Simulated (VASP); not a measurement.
# NaFe2O3 (P-3m1) in VASP: further runs

Runs on NaFe2O3. Level: PBEsol. Tasks: single point.

All numbers are computed with VASP 6.6.1; they aren't measurements. Logs are shortened: lines on timing, memory, paths and dates and some standing lists are left out, and cuts for length are marked.

### Step 1. The cell of the first run

It takes space group P-3m1 (No. 164, trigonal). The conventional cell has a = 3.024 Å, b = 3.024 Å, c = 7.764 Å, α = 90.00°, β = 90.00°, γ = 120.00°. Within 3.1 Å of Na (site symmetry -3m) lie 6 O at 2.36 Å and 6 Na at 3.02 Å. Within 2.7 Å of Fe (site symmetry 3m) lie 6 O at 2.03 to 2.15 Å. Within 2.7 Å of O (site symmetry 3m) lie 3 Fe at 2.03 Å and 3 Na at 2.36 Å. Within 2.8 Å of O (site symmetry -3m) lie 6 Fe at 2.15 Å.

### Step 2. Single point, PBEsol, collinear spin, ferromagnetic start

File INCAR:

```
SYSTEM = NaFe2O3
  PREC = Accurate
  ENCUT = 520
  EDIFF = 1E-6
  ISMEAR = 0
  SIGMA = 0.1
  LREAL = .FALSE.
  LASPH = .TRUE.
  NELM = 150
  ALGO = Normal
  ISIF = 2
  LWAVE = .FALSE.
  LCHARG = .TRUE.
  ISPIN = 2
  MAGMOM = 0 3.95 3.95 0.38 0.38 0.43
  LORBIT = 11
  LMAXMIX = 4
  GGA = PS
  LELF = .TRUE.
  LVHAR = .TRUE.
  NBANDS = 34
```

File KPOINTS:

```
Automatic mesh
0
G
  12 12 6
  0 0 0
```

File POSCAR:

```
NaFe2O3
1.0
    3.0239403473      0.0000000000      0.0000000000
   -1.5119701737      2.6188091603      0.0000000000
    0.0000000000      0.0000000000      7.7640735341
Na Fe O
1 2 3
Direct
    0.0000000000      0.0000000000      0.5000000000
    0.3333333333      0.6666666667      0.1619262317
    0.6666666667      0.3333333333      0.8380737683
    0.3333333333      0.6666666667      0.7045273214
    0.6666666667      0.3333333333      0.2954726786
    0.0000000000      0.0000000000      0.0000000000
```

Potentials or basis: VASP PAW PBE potentials, release 64 (Na_pv, Fe, O).

Started as:

```sh
$ cat potpaw_PBE.64/Na_pv/POTCAR potpaw_PBE.64/Fe/POTCAR potpaw_PBE.64/O/POTCAR > POTCAR
$ mpirun -np 1 vasp_std > vasp.out
```

OUTCAR:

```text
SYSTEM = NaFe2O3
   PREC = Accurate
   ENCUT = 520
   EDIFF = 1E-6
   ISMEAR = 0
   LREAL = .FALSE.
   LASPH = .TRUE.
   NELM = 150
   ISIF = 2
   ISPIN = 2
   LORBIT = 11
   GGA = PS

 ion  position               nearest neighbor table
   1  0.000  0.000  0.500-   4 2.36   5 2.36   5 2.36   4 2.36   5 2.36   4 2.36
   2  0.333  0.667  0.162-   5 2.03   5 2.03   5 2.03   6 2.15   6 2.15   6 2.15   3 3.06   3 3.06
                             3 3.06
   3  0.667  0.333  0.838-   4 2.03   4 2.03   4 2.03   6 2.15   6 2.15   6 2.15   2 3.06   2 3.06
                             2 3.06
   4  0.333  0.667  0.705-   3 2.03   3 2.03   3 2.03   1 2.36   1 2.36   1 2.36
   5  0.667  0.333  0.295-   2 2.03   2 2.03   2 2.03   1 2.36   1 2.36   1 2.36
   6  0.000  0.000  0.000-   2 2.15   3 2.15   3 2.15   2 2.15   3 2.15   2 2.15

  LATTYP: Found a hexagonal cell.
 ALAT       =     3.0239403473
 C/A-ratio  =     2.5675352826

  Lattice vectors:

 A1 = (   3.0239403473,   0.0000000000,   0.0000000000)
 A2 = (  -1.5119701737,   2.6188091603,   0.0000000000)
 A3 = (   0.0000000000,   0.0000000000,   7.7640735341)

Analysis of symmetry for initial positions (statically):
=====================================================================
 Subroutine PRICEL returns:
 Original cell was already a primitive cell.

 Routine SETGRP: Setting up the symmetry group for a
 hexagonal supercell.

 Subroutine GETGRP returns: Found 12 space group operations
 (whereof 12 operations were pure point group operations)
 out of a pool of 24 trial point group operations.

The static configuration has the point symmetry D_3d.

Analysis of symmetry for dynamics (positions and initial velocities):
=====================================================================
 Subroutine PRICEL returns:
 Original cell was already a primitive cell.

 Routine SETGRP: Setting up the symmetry group for a
 hexagonal supercell.

 Subroutine GETGRP returns: Found 12 space group operations
 (whereof 12 operations were pure point group operations)
 out of a pool of 24 trial point group operations.

The dynamic configuration has the point symmetry D_3d.

Analysis of structural, dynamic, and magnetic symmetry:
=====================================================================
 Subroutine PRICEL returns:
 Original cell was already a primitive cell.

 Routine SETGRP: Setting up the symmetry group for a
 hexagonal supercell.

 Subroutine GETGRP returns: Found 12 space group operations
 (whereof 12 operations were pure point group operations)
 out of a pool of 24 trial point group operations.

The overall configuration has the point symmetry D_3d.

 Subroutine INISYM returns: Found 12 space group operations
 (whereof 12 operations are pure point group operations),
 and found     1 'primitive' translations

----------------------------------------------------------------------------------------

                                     Primitive cell

  volume of cell :      61.4847

  direct lattice vectors                    reciprocal lattice vectors
     3.023940347  0.000000000  0.000000000     0.330694354  0.190926474  0.000000000
    -1.511970174  2.618809160  0.000000000     0.000000000  0.381852949  0.000000000
     0.000000000  0.000000000  7.764073534     0.000000000  0.000000000  0.128798368

  length of vectors
     3.023940347  3.023940347  7.764073534     0.381852949  0.381852949  0.128798368

  position of ions in fractional coordinates (direct lattice)
     0.000000000  0.000000000  0.500000000
     0.333333333  0.666666667  0.161926232
     0.666666667  0.333333333  0.838073768
     0.333333333  0.666666667  0.704527321
     0.666666667  0.333333333  0.295472679
     0.000000000  0.000000000  0.000000000

  ion indices of the primitive-cell ions
   primitive index   ion index
                 1           1
                 2           2
                 3           3
                 4           4
                 5           5
                 6           6

[... 50 lines left out ...]
  0.166667 -0.000000  0.166667      6.000000
  0.000000  0.166667  0.166667      6.000000
 [... further k-points ...]
   k-points           NKPTS =    100   k-points in BZ     NKDIM =    100   number of bands    NBANDS=     34
   number of dos      NEDOS =    301   number of ions     NIONS =      6
   total plane-waves  NPLWV =  34560
   dimension x,y,z NGX =    24 NGY =   24 NGZ =   60
   dimension x,y,z NGXF=    48 NGYF=   48 NGZF=  120
   ions per type =               1   2   3
   NGX,Y,Z   is equivalent  to a cutoff of  13.19, 13.19, 12.85 a.u.
   NGXF,Y,Z  is equivalent  to a cutoff of  26.39, 26.39, 25.69 a.u.
 SYSTEM =  NaFe2O3
   PREC   = accura    normal or accurate (medium, high low for compatibility)
   ISTART =      0    job   : 0-new  1-cont  2-samecut
   ICHARG =      2    charge: 1-file 2-atom 10-const
   ISPIN  =      2    spin polarized calculation?
   LNONCOLLINEAR =      F non collinear calculations
   LSORBIT =      F    spin-orbit coupling
   LASPH  =      T    aspherical Exc in radial PAW
   ENCUT  =  520.0 eV  38.22 Ry    6.18 a.u.   5.62  5.62 14.44*2*pi/ulx,y,z
   NELM   =    150;   NELMIN=  2; NELMDL= -5     # of ELM steps
   EDIFF  = 0.1E-05   stopping-criterion for ELM
   LREAL  =      F    real-space projection
   EDIFFG = 0.1E-04   stopping-criterion for IOM
   NSW    =      0    number of steps for IOM
   IBRION =     -1    ionic relax: 0-MD 1-quasi-New 2-CG
   NFREE  =      0    steps in history (QN), initial steepest desc. (CG)
   ISIF   =      2    stress and relaxation
   ISYM   =      2    0-nonsym 1-usesym 2-fastsym
   POTIM  = 0.5000    time-step for ionic-motion
   TEBEG  =    0.0;   TEEND  =   0.0 temperature during run
   PSTRESS=    0.0 pullay stress
   NELECT =      41.0000    total number of electrons
   NUPDOWN=      -1.0000    fix difference up-down
   EMIN   =  10.00;   EMAX   =-10.00  energy-range for DOS
   EFERMI =   0.00;   METHOD = LEGACY
   ISMEAR =     0;   SIGMA  =   0.10  broadening in eV -4-tet -1-fermi 0-gaus
   EFERMI_NEDOS =   21; number of points for ismear=-14 and -15
   IALGO  =     38    algorithm
   IMIX   =      4    mixing-type and parameters
     AMIX     =   0.40;   BMIX     =  1.00
     AMIX_MAG =   1.60;   BMIX_MAG =  1.00
  volume/ion in A,a.u.               =      10.25        69.15
  Fermi-wavevector in a.u.,A,eV,Ry     =   1.430256  2.702793 27.832529  2.045633
  Thomas-Fermi vector in A             =   2.550121
   LORBIT       =     11    0 simple, 1 ext, 2 COOP (PROOUT), +10 PAW based schemes
   GGA     = PS    functional components
   LHFCALC =     F    Hartree Fock is set to
   AEXX    =    0.0000 exact exchange contribution
   IVDW    =     0    specifies the selected vdW correction
   LEPSILON=     F    determine dielectric tensor
   LRPA    =     F    only Hartree local field effects (RPA)
 spin polarized calculation
 Gauss-broadening in eV      SIGMA  =   0.10
  energy-cutoff  :      520.00
  volume of cell :       61.48
 maximum number of plane-waves:      1685
 NGX is ok and might be reduce to    24
   NGX = 11   NGY = 11   NGZ = 29

 number of electron      41.0000014 magnetization       8.9459549

 Free energy of the ion-electron system (eV)
  ---------------------------------------------------
  ext. energy  EPLUGINS =         0.00000000
  ---------------------------------------------------
  free energy    TOTEN  =       -42.25259940 eV

  energy without entropy =      -42.24372964  energy(sigma->0) =      -42.24816452

 E-fermi :   4.6079     XC(G=0): -11.6393

 val. band max:        4.6045129891   @ k =   0.0833   0.0833   0.0000
 cond. band min:       4.6098348645   @ k =   0.0000   0.0000   0.1667
 fundamental gap:      0.0053218754
 Fermi energy:         4.6078521230

 spin component 1

 k-point     1 :       0.0000    0.0000    0.0000
  band No.  band energies     occupation
      1     -18.1542      1.00000
      2     -17.9879      1.00000
      3     -17.9879      1.00000
      4     -15.5182      1.00000
      5     -13.9935      1.00000
      6     -13.8806      1.00000
[... 829 lines left out ...]
     31      16.4496      0.00000
     32      18.0271      0.00000

 [... further k-points ...]

 spin component 2

 k-point     1 :       0.0000    0.0000    0.0000
  band No.  band energies     occupation
      1     -18.1289      1.00000
      2     -17.9801      1.00000
      3     -17.9801      1.00000
      4     -14.8763      1.00000
      5     -13.3945      1.00000
      6     -13.2609      1.00000
[... 829 lines left out ...]
     31      17.4290      0.00000
     32      18.6224      0.00000

 [... further k-points ...]

 [bands above 32 left out]

------------------------ aborting loop because EDIFF is reached ----------------------------------------

  FORCE on cell =-STRESS in cart. coord.  units (eV):
  Direction    XX          YY          ZZ          XY          YZ          ZX
  --------------------------------------------------------------------------------------
  -------------------------------------------------------------------------------------
  Total        0.0857967      0.0857967      0.0784327     -0.0000000      0.0000000     -0.0000000
  in kB        2.2357055      2.2357055      2.0438120     -0.0000000      0.0000000     -0.0000000
  external PRESSURE =       2.1717410 kB  Pullay stress =       0.0000000 kB

 VOLUME and BASIS-vectors are now :
 -----------------------------------------------------------------------------
  energy-cutoff  :      520.00
  volume of cell :       61.48
      direct lattice vectors                 reciprocal lattice vectors
     3.023940347  0.000000000  0.000000000     0.330694354  0.190926474  0.000000000
    -1.511970174  2.618809160  0.000000000     0.000000000  0.381852949  0.000000000
     0.000000000  0.000000000  7.764073534     0.000000000  0.000000000  0.128798368

 POSITION                                       TOTAL-FORCE (eV/Angst)
 -----------------------------------------------------------------------------------
      0.00000      0.00000      3.88204        -0.000000      0.000000      0.000000
     -0.00000      1.74587      1.25721         0.000000      0.000000     -0.014924
      1.51197      0.87294      6.50687        -0.000000      0.000000      0.014924
     -0.00000      1.74587      5.47000         0.000000     -0.000000     -0.019312
      1.51197      0.87294      2.29407        -0.000000      0.000000      0.019312
      0.00000      0.00000      0.00000        -0.000000      0.000000      0.000000
 -----------------------------------------------------------------------------------
    total drift:                               -0.000000      0.000000     -0.000000

  FREE ENERGIE OF THE ION-ELECTRON SYSTEM (eV)
  ---------------------------------------------------
  free  energy   TOTEN  =       -42.2525994002 eV

  energy  without entropy=      -42.2437296440  energy(sigma->0) =      -42.24816452

 total charge

# of ion       s       p       d       tot
------------------------------------------
    1        0.067   6.009   0.000   6.076
    2        0.345   0.462   5.981   6.788
    3        0.345   0.462   5.981   6.788
    4        1.553   3.436   0.000   4.988
    5        1.553   3.436   0.000   4.988
    6        1.557   3.425   0.000   4.982
--------------------------------------------------
tot          5.419  17.228  11.963  34.610

 magnetization (x)

# of ion       s       p       d       tot
------------------------------------------
    1        0.006   0.004   0.000   0.009
    2        0.021   0.028   3.761   3.810
    3        0.021   0.028   3.761   3.810
    4        0.018   0.307   0.000   0.325
    5        0.018   0.307   0.000   0.325
    6        0.031   0.324   0.000   0.355
--------------------------------------------------
tot          0.115   0.998   7.521   8.635
```

It took 9.4 min on 1 thread of Intel Xeon Platinum 8488C (Sapphire Rapids), shared host; peak memory 0.42 GiB.

What came out:

| Item | Value |
| --- | --- |
| Free energy | -42.2526 eV |
| Pressure | 0.2 GPa |
| Largest force | 0.019 eV/Å |
| Net moment | 8.95 μB per cell |
| Site moments | Na +0.01; Fe +3.81; O +0.33, +0.35 μB |
| Valence electrons inside the program's atomic spheres | Na 6.08; Fe 6.79; O 4.99, 4.98 |

Forces on the atoms (eV/Å):
```
Na   0.000  0.000  0.000
Fe   0.000  0.000 -0.015
Fe   0.000  0.000  0.015
O    0.000  0.000 -0.019
O    0.000  0.000  0.019
O    0.000  0.000  0.000
```

Caveat: the PAW data sets were made with another functional, which shifts forces and pressure a little; semilocal functionals often make such compounds metallic where correlation or magnetic order opens a gap, which also shifts bond lengths; only a ferromagnetic start was run, and an antiferromagnetic order may lie lower in energy. With open d or f shells a metallic result of PBEsol can be an artefact of self-interaction; +U or a hybrid may open a gap.

### Step 3. Single point, PBEsol, collinear spin, ferromagnetic start (volume scaled by 1.03, then relaxed in part)

File INCAR:

```
SYSTEM = NaFe2O3
PREC = Accurate
ENCUT = 520
EDIFF = 1E-7
ISMEAR = 0
SIGMA = 0.1
LREAL = .FALSE.
LASPH = .TRUE.
NELM = 150
ALGO = Normal
ISIF = 2
LWAVE = .FALSE.
LCHARG = .TRUE.
ISPIN = 2
MAGMOM = 0 3.95 3.95 0.38 0.38 0.42
LORBIT = 11
LMAXMIX = 4
GGA = PS
LELF = .TRUE.
LVHAR = .TRUE.
NBANDS = 34
```

KPOINTS is that of step 2.

File POSCAR:

```
NaFe2O3
1.0
    3.0502629928      0.0000000000      0.0000000000
   -1.5251314964      2.6416052400      0.0000000000
    0.0000000000      0.0000000000      7.8595690287
Na Fe O
1 2 3
Direct
    0.0000000000      0.0000000000      0.5000000000
    0.3333333333      0.6666666667      0.1610597197
    0.6666666667      0.3333333333      0.8389402803
    0.3333333333      0.6666666667      0.7072840705
    0.6666666667      0.3333333333      0.2927159295
    0.0000000000      0.0000000000      0.0000000000
```

Potentials or basis: VASP PAW PBE potentials, release 64 (Na_pv, Fe, O).

Started as:

```sh
$ cat potpaw_PBE.64/Na_pv/POTCAR potpaw_PBE.64/Fe/POTCAR potpaw_PBE.64/O/POTCAR > POTCAR
$ mpirun -np 1 vasp_std > vasp.out
```

It took 3.2 min on 1 thread of Intel Xeon 6975P-C (Granite Rapids), shared host; peak memory 0.42 GiB.

The run converged. Its results:

```yaml
Free_energy: -42.2345 eV
Pressure: -3.5 GPa
Largest_force: 0.022 eV/Å
Band_gap_on_the_k_mesh: zero (filled and empty bands overlap)
Net_moment: 8.98 μB per cell
Site_moments: Na +0.01; Fe +3.83; O +0.33, +0.36 μB
Valence_electrons_inside_the_program's_atomic_spheres: Na 6.07; Fe 6.74; O 4.98, 4.97
```

Forces on the atoms (eV/Å):
```
Na   0.000  0.000  0.000
Fe   0.000  0.000 -0.013
Fe   0.000  0.000  0.013
O    0.000  0.000 -0.022
O    0.000  0.000  0.022
O    0.000  0.000  0.000
```

Levels at points of the mesh, in eV from the Fermi level:
Spin up:
| k point | band 21 | band 22 | band 23 | band 24 | band 25 | band 26 | band 27 | band 28 | band 29 | band 30 |
| --- | --- | --- | --- | --- | --- | --- | --- | --- | --- | --- |
| (0.00, 0.00, 0.00) | -2.08 | -0.81 | -0.81 | -0.05 | -0.05 | 1.76 | 4.82 | 5.23 | 7.80 | 11.42 |
| (0.50, 0.00, 0.00) | -2.68 | -1.88 | -1.30 | -0.48 | -0.15 | 6.30 | 6.82 | 7.28 | 8.47 | 9.03 |
| (0.00, 0.00, 0.50) | -2.53 | -0.77 | -0.77 | -0.07 | -0.07 | 2.77 | 3.45 | 5.60 | 8.04 | 11.90 |
| (0.50, 0.00, 0.50) | -2.74 | -1.92 | -1.31 | -0.38 | -0.15 | 5.68 | 7.05 | 7.98 | 8.34 | 9.33 |
Spin down:
| k point | band 14 | band 15 | band 16 | band 17 | band 18 | band 19 |
| --- | --- | --- | --- | --- | --- | --- |
| (0.00, 0.00, 0.00) | -2.16 | -2.16 | -0.22 | -0.22 | 0.08 | 0.27 |
| (0.50, 0.00, 0.00) | -3.20 | -3.09 | -0.66 | 0.23 | 0.59 | 0.74 |
| (0.00, 0.00, 0.50) | -2.19 | -2.19 | -0.22 | -0.22 | 0.13 | 0.26 |
| (0.50, 0.00, 0.50) | -3.20 | -3.15 | -0.53 | 0.14 | 0.59 | 0.74 |

Caveat: the PAW data sets were made with another functional, which shifts forces and pressure a little; semilocal functionals often make such compounds metallic where correlation or magnetic order opens a gap, which also shifts bond lengths; only a ferromagnetic start was run, and an antiferromagnetic order may lie lower in energy.
